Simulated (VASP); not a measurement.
# YbSn (P4/mmm) in VASP: single point with PBEsol

Aim: the single point of YbSn with PBEsol.

All numbers are computed with VASP 6.6.1; they aren't measurements. Logs are shortened: lines on timing, memory, paths and dates and some standing lists are left out, and cuts for length are marked.

## 1. The cell of the first run

The structure is tetragonal, space group P4/mmm (No. 123). Conventional cell: a = 3.370 Å, b = 3.370 Å, c = 4.490 Å, α = 90.00°, β = 90.00°, γ = 90.00°. Within 4.3 Å of Yb (site symmetry 4/mmm) lie 8 Sn at 3.27 Å and 4 Yb at 3.37 Å. Sn (site symmetry 4/mmm) has 8 Yb at 3.27 Å and 4 Sn at 3.37 Å within 4.3 Å.

## 2. Single point, PBEsol

File INCAR:

```
SYSTEM = YbSn
PREC = Accurate
ENCUT = 600
EDIFF = 1E-6
ISMEAR = 0
SIGMA = 0.05
LREAL = .False.
LASPH = .True.
NELM = 200
ALGO = Normal
ISIF = 2
LWAVE = .False.
LCHARG = .False.
GGA = PS
NBANDS = 26
GGA_COMPAT = .False.
LMAXMIX = 6
```

File KPOINTS:

```
Automatic mesh
0
Gamma
  6 6 5
  0 0 0
```

File POSCAR:

```
YbSn
1.0
    3.3701226017      0.0000000000      0.0000000000
    0.0000000000      3.3701226017      0.0000000000
    0.0000000000      0.0000000000      4.4903883020
Yb Sn
1 1
Direct
    0.5000000000      0.5000000000      0.5000000000
    0.0000000000      0.0000000000      0.0000000000
```

Potentials or basis: VASP PAW PBE potentials, release 64 (Yb, Sn_d).

The run is started by

```sh
cat potpaw_PBE.64/Yb/POTCAR potpaw_PBE.64/Sn_d/POTCAR > POTCAR
mpirun -np 1 vasp_std > vasp.out
```

OUTCAR:

```text
SYSTEM = YbSn
   PREC = Accurate
   ENCUT = 600
   EDIFF = 1E-6
   ISMEAR = 0
   LREAL = .False.
   LASPH = .True.
   NELM = 200
   ISIF = 2
   GGA = PS

 ion  position               nearest neighbor table
   1  0.500  0.500  0.500-   2 3.27   2 3.27   2 3.27   2 3.27   2 3.27   2 3.27   2 3.27   2 3.27

   2  0.000  0.000  0.000-   1 3.27   1 3.27   1 3.27   1 3.27   1 3.27   1 3.27   1 3.27   1 3.27

  LATTYP: Found a simple tetragonal cell.
 ALAT       =     3.3701226017
 C/A-ratio  =     1.3324109632

  Lattice vectors:

 A1 = (   3.3701226017,   0.0000000000,   0.0000000000)
 A2 = (   0.0000000000,   3.3701226017,   0.0000000000)
 A3 = (   0.0000000000,   0.0000000000,   4.4903883020)

Analysis of symmetry for initial positions (statically):
=====================================================================
 Subroutine PRICEL returns:
 Original cell was already a primitive cell.

 Routine SETGRP: Setting up the symmetry group for a
 simple tetragonal supercell.

 Subroutine GETGRP returns: Found 16 space group operations
 (whereof 16 operations were pure point group operations)
 out of a pool of 16 trial point group operations.

The static configuration has the point symmetry D_4h.

Analysis of symmetry for dynamics (positions and initial velocities):
=====================================================================
 Subroutine PRICEL returns:
 Original cell was already a primitive cell.

 Routine SETGRP: Setting up the symmetry group for a
 simple tetragonal supercell.

 Subroutine GETGRP returns: Found 16 space group operations
 (whereof 16 operations were pure point group operations)
 out of a pool of 16 trial point group operations.

The dynamic configuration has the point symmetry D_4h.

 Subroutine INISYM returns: Found 16 space group operations
 (whereof 16 operations are pure point group operations),
 and found     1 'primitive' translations

----------------------------------------------------------------------------------------

                                     Primitive cell

  volume of cell :      51.0006

  direct lattice vectors                    reciprocal lattice vectors
     3.370122602  0.000000000  0.000000000     0.296725110  0.000000000  0.000000000
     0.000000000  3.370122602  0.000000000     0.000000000  0.296725110  0.000000000
     0.000000000  0.000000000  4.490388302     0.000000000  0.000000000  0.222697890

  length of vectors
     3.370122602  3.370122602  4.490388302     0.296725110  0.296725110  0.222697890

  position of ions in fractional coordinates (direct lattice)
     0.500000000  0.500000000  0.500000000
     0.000000000  0.000000000  0.000000000

  ion indices of the primitive-cell ions
   primitive index   ion index
                 1           1
                 2           2

----------------------------------------------------------------------------------------

 KPOINTS: Automatic mesh

Automatic generation of k-mesh.
 Grid dimensions read from file:
 generate k-points for:    6    6    5

 Generating k-lattice:

  Cartesian coordinates                     Fractional coordinates (reciprocal lattice)
     0.049454185  0.000000000  0.000000000     0.166666667  0.000000000  0.000000000
     0.000000000  0.049454185  0.000000000     0.000000000  0.166666667  0.000000000
     0.000000000  0.000000000  0.044539578     0.000000000  0.000000000  0.200000000

  Length of vectors
     0.049454185  0.049454185  0.044539578

  Shift w.r.t. Gamma in fractional coordinates (k-lattice)
     0.000000000  0.000000000  0.000000000

 Subroutine IBZKPT returns following result:
 ===========================================

 Found     30 irreducible k-points:

 Following reciprocal coordinates:
            Coordinates               Weight
  0.000000  0.000000  0.000000      1.000000
  0.166667  0.000000  0.000000      4.000000
  0.333333  0.000000  0.000000      4.000000
  0.500000  0.000000  0.000000      2.000000
  0.166667  0.166667  0.000000      4.000000
  0.333333  0.166667  0.000000      8.000000
[... 16 lines left out ...]
  0.333333  0.000000  0.400000      8.000000
  0.500000  0.000000  0.400000      4.000000
 [... further k-points ...]
   k-points           NKPTS =     30   k-points in BZ     NKDIM =     30   number of bands    NBANDS=     26
   number of dos      NEDOS =    301   number of ions     NIONS =      2
   total plane-waves  NPLWV =  28224
   dimension x,y,z NGX =    28 NGY =   28 NGZ =   36
   dimension x,y,z NGXF=    56 NGYF=   56 NGZF=   72
   ions per type =               1   1
   NGX,Y,Z   is equivalent  to a cutoff of  13.81, 13.81, 13.33 a.u.
   NGXF,Y,Z  is equivalent  to a cutoff of  27.62, 27.62, 26.66 a.u.
 SYSTEM =  YbSn
   PREC   = accura    normal or accurate (medium, high low for compatibility)
   ISTART =      0    job   : 0-new  1-cont  2-samecut
   ICHARG =      2    charge: 1-file 2-atom 10-const
   ISPIN  =      1    spin polarized calculation?
   LNONCOLLINEAR =      F non collinear calculations
   LSORBIT =      F    spin-orbit coupling
   LASPH  =      T    aspherical Exc in radial PAW
   ENCUT  =  600.0 eV  44.10 Ry    6.64 a.u.   6.73  6.73  8.97*2*pi/ulx,y,z
   NELM   =    200;   NELMIN=  2; NELMDL= -5     # of ELM steps
   EDIFF  = 0.1E-05   stopping-criterion for ELM
   LREAL  =      F    real-space projection
   EDIFFG = 0.1E-04   stopping-criterion for IOM
   NSW    =      0    number of steps for IOM
   IBRION =     -1    ionic relax: 0-MD 1-quasi-New 2-CG
   NFREE  =      0    steps in history (QN), initial steepest desc. (CG)
   ISIF   =      2    stress and relaxation
   ISYM   =      2    0-nonsym 1-usesym 2-fastsym
   POTIM  = 0.5000    time-step for ionic-motion
   TEBEG  =    0.0;   TEEND  =   0.0 temperature during run
   PSTRESS=    0.0 pullay stress
   NELECT =      38.0000    total number of electrons
   NUPDOWN=      -1.0000    fix difference up-down
   EMIN   =  10.00;   EMAX   =-10.00  energy-range for DOS
   EFERMI =   0.00;   METHOD = LEGACY
   ISMEAR =     0;   SIGMA  =   0.05  broadening in eV -4-tet -1-fermi 0-gaus
   EFERMI_NEDOS =   21; number of points for ismear=-14 and -15
   IALGO  =     38    algorithm
   IMIX   =      4    mixing-type and parameters
     AMIX     =   0.40;   BMIX     =  1.00
     AMIX_MAG =   1.60;   BMIX_MAG =  1.00
  volume/ion in A,a.u.               =      25.50       172.08
  Fermi-wavevector in a.u.,A,eV,Ry     =   1.484149  2.804636 29.969542  2.202699
  Thomas-Fermi vector in A             =   2.597722
   LORBIT       =      0    0 simple, 1 ext, 2 COOP (PROOUT), +10 PAW based schemes
   GGA     = PS    functional components
   LHFCALC =     F    Hartree Fock is set to
   AEXX    =    0.0000 exact exchange contribution
   IVDW    =     0    specifies the selected vdW correction
   LEPSILON=     F    determine dielectric tensor
   LRPA    =     F    only Hartree local field effects (RPA)
 non-spin polarized calculation
 Gauss-broadening in eV      SIGMA  =   0.05
  energy-cutoff  :      600.00
  volume of cell :       51.00
 maximum number of plane-waves:      1718
 NGX is ok and might be reduce to    28
   NGX = 13   NGY = 13   NGZ = 17

 number of electron      38.0000017 magnetization

 Free energy of the ion-electron system (eV)
  ---------------------------------------------------
  ext. energy  EPLUGINS =         0.00000000
  ---------------------------------------------------
  free energy    TOTEN  =        -9.54136494 eV

  energy without entropy =       -9.53845783  energy(sigma->0) =       -9.53991138

 E-fermi :   5.7222     XC(G=0): -10.9950

 val. band max:        5.7170430674   @ k =   0.1667   0.0000   0.2000
 cond. band min:       5.8004687761   @ k =   0.3333   0.3333   0.0000
 fundamental gap:      0.0834257087
 Fermi energy:         5.7222167357

 k-point     1 :       0.0000    0.0000    0.0000
  band No.  band energies     occupation
      1     -45.9109      2.00000
      2     -18.2686      2.00000
      3     -18.0697      2.00000
      4     -18.0697      2.00000
      5     -15.4808      2.00000
      6     -15.3311      2.00000
[... 18 lines left out ...]
     25      11.0594      0.00000
     26      12.4126      0.00000

 k-point     2 :       0.1667    0.0000    0.0000
  band No.  band energies     occupation
      1     -45.9058      2.00000
      2     -18.2587      2.00000
      3     -18.1928      2.00000
      4     -18.0602      2.00000
      5     -15.4543      2.00000
      6     -15.3409      2.00000
[... 18 lines left out ...]
     25      12.3634      0.00000
     26      12.4685      0.00000

 k-point     3 :       0.3333    0.0000    0.0000
  band No.  band energies     occupation
      1     -45.8955      2.00000
      2     -18.4294      2.00000
      3     -18.2390      2.00000
      4     -18.0413      2.00000
      5     -15.4140      2.00000
      6     -15.3604      2.00000
[... 18 lines left out ...]
     25      13.0727      0.00000
     26      13.1371      0.00000

 k-point     4 :       0.5000    0.0000    0.0000
  band No.  band energies     occupation
      1     -45.8904      2.00000
      2     -18.5434      2.00000
      3     -18.2292      2.00000
      4     -18.0317      2.00000
      5     -15.3999      2.00000
      6     -15.3701      2.00000
[... 18 lines left out ...]
     25      13.3330      0.00000
     26      14.0689      0.00000
[... 496 lines left out ...]
      1     -45.9055      2.00000
      2     -18.2919      2.00000
      3     -18.1926      2.00000
      4     -18.0626      2.00000
      5     -15.4542      2.00000
      6     -15.3425      2.00000
[... 18 lines left out ...]
     25      13.6988      0.00000
     26      13.8882      0.00000

 k-point    23 :       0.3333    0.0000    0.4000
  band No.  band energies     occupation
      1     -45.8953      2.00000
      2     -18.4209      2.00000
      3     -18.2571      2.00000
      4     -18.0385      2.00000
      5     -15.4135      2.00000
      6     -15.3655      2.00000
[... 18 lines left out ...]
     25      12.8367      0.00000
     26      13.0750      0.00000

 k-point    24 :       0.5000    0.0000    0.4000
  band No.  band energies     occupation
      1     -45.8901      2.00000
      2     -18.5312      2.00000
      3     -18.2397      2.00000
      4     -18.0263      2.00000
      5     -15.3988      2.00000
      6     -15.3769      2.00000
[... 18 lines left out ...]
     25      11.8414      0.00000
     26      14.2880      0.00000

 [... further k-points ...]

------------------------ aborting loop because EDIFF is reached ----------------------------------------

  FORCE on cell =-STRESS in cart. coord.  units (eV):
  Direction    XX          YY          ZZ          XY          YZ          ZX
  --------------------------------------------------------------------------------------
  -------------------------------------------------------------------------------------
  Total        0.1790033      0.1790033      0.1533324      0.0000000      0.0000000     -0.0000000
  in kB        5.6233662      5.6233662      4.8169161      0.0000000      0.0000000     -0.0000000
  external PRESSURE =       5.3545495 kB  Pullay stress =       0.0000000 kB

 VOLUME and BASIS-vectors are now :
 -----------------------------------------------------------------------------
  energy-cutoff  :      600.00
  volume of cell :       51.00
      direct lattice vectors                 reciprocal lattice vectors
     3.370122602  0.000000000  0.000000000     0.296725110  0.000000000  0.000000000
     0.000000000  3.370122602  0.000000000     0.000000000  0.296725110  0.000000000
     0.000000000  0.000000000  4.490388302     0.000000000  0.000000000  0.222697890

 POSITION                                       TOTAL-FORCE (eV/Angst)
 -----------------------------------------------------------------------------------
      1.68506      1.68506      2.24519         0.000000      0.000000      0.000000
      0.00000      0.00000      0.00000         0.000000      0.000000      0.000000
 -----------------------------------------------------------------------------------
    total drift:                                0.000000      0.000000      0.000000

  FREE ENERGIE OF THE ION-ELECTRON SYSTEM (eV)
  ---------------------------------------------------
  free  energy   TOTEN  =        -9.5413649359 eV

  energy  without entropy=       -9.5384578318  energy(sigma->0) =       -9.53991138
```

Run time: 60 s. Hardware: 1 thread of Intel Xeon 8481C, shared host; peak memory 0.22 GiB.

Results:

| Property | Result |
| --- | --- |
| Free energy | -9.5414 eV |
| Pressure | 0.5 GPa |
| Band gap on the k mesh | zero (bands 19 and 20 overlap by 1.06 eV) |

Caveat: the PAW data sets were made with another functional, which shifts forces and pressure a little; spin-orbit coupling is left out, which moves the levels of the heavy elements. Spin polarisation is off, so any magnetic state and its effect on volume and gap are missing.

The gap in the log of VASP goes by the Fermi energy; the results here count the filled bands.